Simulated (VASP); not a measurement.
# TaO2 (P-42_1m) in VASP: a series of runs, part 2 of 2

VASP 6.6.1. The steps go on from the part before.

**4. Single point, PBEsol (mode 4 (93.5 1/cm) frozen in, largest displacement +0.263 Å)**

File INCAR:

```
SYSTEM = TaO2
PREC     = Accurate       ! precision mode
ENCUT    = 520            ! plane-wave cutoff, eV
EDIFF    = 1E-6           ! SCF threshold, eV
ISMEAR   = 0              ! smearing method
SIGMA    = 0.15           ! smearing width, eV
LREAL    = .FALSE.        ! projectors in reciprocal space
LASPH    = .TRUE.         ! aspherical terms in the spheres
NELM     = 100            ! most SCF steps
ALGO     = Normal         ! electronic algorithm
ISIF     = 2              ! what is computed and relaxed
LWAVE    = .FALSE.        ! write WAVECAR
LCHARG   = .FALSE.        ! write CHGCAR
GGA      = PS             ! functional
NBANDS   = 32             ! bands
```

File KPOINTS:

```
Automatic mesh
0
G
  10 10 16
  0 0 0
```

File POSCAR:

```
TaO2
1.0
    4.9509447767      0.0000000000      0.0000000000
    0.0000000000      4.9509447767      0.0000000000
    0.0000000000      0.0000000000      2.8508241395
Ta O
2 4
Direct
    0.0000000000      0.0000000000      0.5920786366
    0.5000000000      0.5000000000     -0.0920786366
    0.7134360094      0.2865639906      0.4336799715
    0.2865639906      0.7134360094      0.4336799715
    0.2134360094      0.2134360094      0.0663200285
    0.7865639906      0.7865639906      0.0663200285
```

The run is started by

```sh
cat potpaw_PBE.64/Ta_pv/POTCAR potpaw_PBE.64/O/POTCAR > POTCAR
mpirun -np 1 vasp_std > vasp.out
```

Wall time 2 min (1 thread of Intel Xeon 6975P-C (Granite Rapids), shared host); peak memory 0.43 GiB.

It converged, with:

```yaml
Free_energy: -61.2673 eV
Pressure: -3.5 GPa
Largest_force: 1.652 eV/Å
Band_gap_on_the_k_mesh: zero (band 23 reaches 6.86 eV, above the bottom of band 24 at 4.26 eV)
```

Forces in eV/Å, atoms in the order of the input:
```
Ta   0.000  0.000 -1.652
Ta   0.000  0.000  1.652
O    0.550 -0.550  0.339
O   -0.550  0.550  0.339
O    0.550  0.550 -0.339
O   -0.550 -0.550 -0.339
```

Stress tensor (GPa, compression positive):
```
-5.48  0.00  0.00
 0.00 -5.48  0.00
 0.00  0.00  0.61
```

Levels at points of the mesh, in eV from the Fermi level:
```csv
k point,band 19,band 20,band 21,band 22,band 23,band 24,band 25,band 26,band 27,band 28
"(0.00, 0.00, 0.00)",-4.13,-4.13,-4.09,-3.27,-1.41,-1.38,0.44,1.64,1.64,2.55
"(0.50, 0.00, 0.00)",-4.47,-4.47,-3.92,-3.92,-1.12,-1.12,1.97,1.97,2.53,2.53
"(0.50, 0.50, 0.00)",-5.02,-5.02,-4.20,-4.20,-1.51,-1.51,1.73,1.73,2.44,2.44
"(0.00, 0.00, 0.50)",-5.87,-5.16,-4.32,-4.32,1.08,1.08,1.15,1.18,3.15,3.81
"(0.50, 0.00, 0.50)",-4.69,-4.69,-4.44,-4.44,-0.24,-0.24,1.92,1.92,3.99,3.99
"(0.50, 0.50, 0.50)",-4.67,-4.67,-4.04,-4.04,0.70,0.70,0.90,0.90,3.82,3.82
```

Caveat: the cell differs from its parent crystal (mode 4 (93.5 1/cm) frozen in, largest displacement +0.263 Å); the PAW data sets were made with another functional, which shifts forces and pressure a little; spin-orbit coupling is left out, which moves the levels of the heavy elements.

**5. Single point, PBEsol (mode 4 (93.5 1/cm) frozen in, largest displacement +0.188 Å)**

File INCAR:

```
PREC = Accurate ; ENCUT = 520
EDIFF = 1E-6 ; ISMEAR = 0
SIGMA = 0.15 ; LREAL = F
LASPH = T ; NELM = 100
ALGO = Normal ; ISIF = 2
LWAVE = F ; LCHARG = F
GGA = PS ; NBANDS = 32
```

File KPOINTS:

```
regular mesh
0
Gamma
  10 10 16
```

File POSCAR:

```
TaO2
1.0
    4.9509447767      0.0000000000      0.0000000000
    0.0000000000      4.9509447767      0.0000000000
    0.0000000000      0.0000000000      2.8508241395
Ta O
2 4
Direct
    0.0000000000      0.0000000000      0.5657704547
    0.5000000000      0.5000000000     -0.0657704547
    0.7134360094      0.2865639906      0.4526285511
    0.2865639906      0.7134360094      0.4526285511
    0.2134360094      0.2134360094      0.0473714489
    0.7865639906      0.7865639906      0.0473714489
```

Potentials or basis: VASP PAW PBE potentials, release 64 (Ta_pv, O).

The run is started by

```sh
cat potpaw_PBE.64/Ta_pv/POTCAR potpaw_PBE.64/O/POTCAR > POTCAR
mpirun -np 1 vasp_std > vasp.out
```

OUTCAR:

```text
PREC = Accurate
   ENCUT = 520
   EDIFF = 1E-6
   ISMEAR = 0
   LREAL = F
   LASPH = T
   NELM = 100
   ISIF = 2
   GGA = PS

 ion  position               nearest neighbor table
   1  0.000  0.000  0.566-   5 2.03   6 2.03   3 2.03   4 2.03   5 2.10   6 2.10
   2  0.500  0.500  0.934-   3 2.03   4 2.03   5 2.03   6 2.03   3 2.10   4 2.10
   3  0.713  0.287  0.453-   2 2.03   1 2.03   2 2.10
   4  0.287  0.713  0.453-   2 2.03   1 2.03   2 2.10
   5  0.213  0.213  0.047-   1 2.03   2 2.03   1 2.10
   6  0.787  0.787  0.047-   1 2.03   2 2.03   1 2.10

  LATTYP: Found a simple tetragonal cell.
 ALAT       =     4.9509447767
 C/A-ratio  =     0.5758141664

  Lattice vectors:

 A1 = (   4.9509447767,   0.0000000000,   0.0000000000)
 A2 = (   0.0000000000,   4.9509447767,   0.0000000000)
 A3 = (   0.0000000000,   0.0000000000,   2.8508241395)

Analysis of symmetry for initial positions (statically):
=====================================================================
 Subroutine PRICEL returns:
 Original cell was already a primitive cell.

 Routine SETGRP: Setting up the symmetry group for a
[... 175 lines left out ...]
  free energy    TOTEN  =       -61.52993815 eV

  energy without entropy =      -61.50093817  energy(sigma->0) =      -61.51543816

 E-fermi :   5.7047     XC(G=0): -11.7374

 val. band max:        5.6882151407   @ k =   0.4000   0.2000   0.3750
 cond. band min:       5.7067939020   @ k =   0.1000   0.1000   0.1875
 fundamental gap:      0.0185787613
 Fermi energy:         5.7047001964

 k-point     1 :       0.0000    0.0000    0.0000
  band No.  band energies     occupation
      1     -30.8510      2.00000
      2     -30.8510      2.00000
      3     -30.5460      2.00000
      4     -30.5460      2.00000
      5     -30.1471      2.00000
      6     -30.1285      2.00000
[... 829 lines left out ...]
     31      11.3989      0.00000
     32      11.5980      0.00000

 [... further k-points ...]
[... 5 lines left out ...]
  --------------------------------------------------------------------------------------
  -------------------------------------------------------------------------------------
  Total       -1.3405099     -1.3405099      0.6036144      0.0000000      0.0000000      0.0000000
  in kB      -30.7350571    -30.7350571     13.8396025      0.0000000      0.0000000      0.0000000
  external PRESSURE =     -15.8768372 kB  Pullay stress =       0.0000000 kB

 VOLUME and BASIS-vectors are now :
 -----------------------------------------------------------------------------
  energy-cutoff  :      520.00
  volume of cell :       69.88
      direct lattice vectors                 reciprocal lattice vectors
     4.950944777  0.000000000  0.000000000     0.201981651  0.000000000  0.000000000
     0.000000000  4.950944777  0.000000000     0.000000000  0.201981651  0.000000000
     0.000000000  0.000000000  2.850824139     0.000000000  0.000000000  0.350775759

 POSITION                                       TOTAL-FORCE (eV/Angst)
 -----------------------------------------------------------------------------------
      0.00000      0.00000      1.61291        -0.000000     -0.000000     -1.157334
      2.47547      2.47547      2.66332        -0.000000     -0.000000      1.157334
      3.53218      1.41876      1.29036         0.306925     -0.306925      0.157019
      1.41876      3.53218      1.29036        -0.306925      0.306925      0.157019
      1.05671      1.05671      0.13505         0.306925      0.306925     -0.157019
      3.89423      3.89423      0.13505        -0.306925     -0.306925     -0.157019
 -----------------------------------------------------------------------------------
    total drift:                                0.000000      0.000000      0.000000

  FREE ENERGIE OF THE ION-ELECTRON SYSTEM (eV)
  ---------------------------------------------------
  free  energy   TOTEN  =       -61.5299381538 eV

  energy  without entropy=      -61.5009381687  energy(sigma->0) =      -61.51543816
```

Run time: 2.1 min. Hardware: 1 thread of Intel Xeon 6975P-C (Granite Rapids), shared host; peak memory 0.43 GiB.

What came out:

* Free energy: -61.5299 eV
* Pressure: -1.6 GPa
* Largest force: 1.157 eV/Å
* Band gap on the k mesh: zero (band 23 reaches 6.81 eV, above the bottom of band 24 at 4.14 eV)

Forces in eV/Å, atoms in the order of the input:
```
Ta   0.000  0.000 -1.157
Ta   0.000  0.000  1.157
O    0.307 -0.307  0.157
O   -0.307  0.307  0.157
O    0.307  0.307 -0.157
O   -0.307 -0.307 -0.157
```

Caveat: the cell differs from its parent crystal (mode 4 (93.5 1/cm) frozen in, largest displacement +0.188 Å); the PAW data sets were made with another functional, which shifts forces and pressure a little; spin-orbit coupling is left out, which moves the levels of the heavy elements.
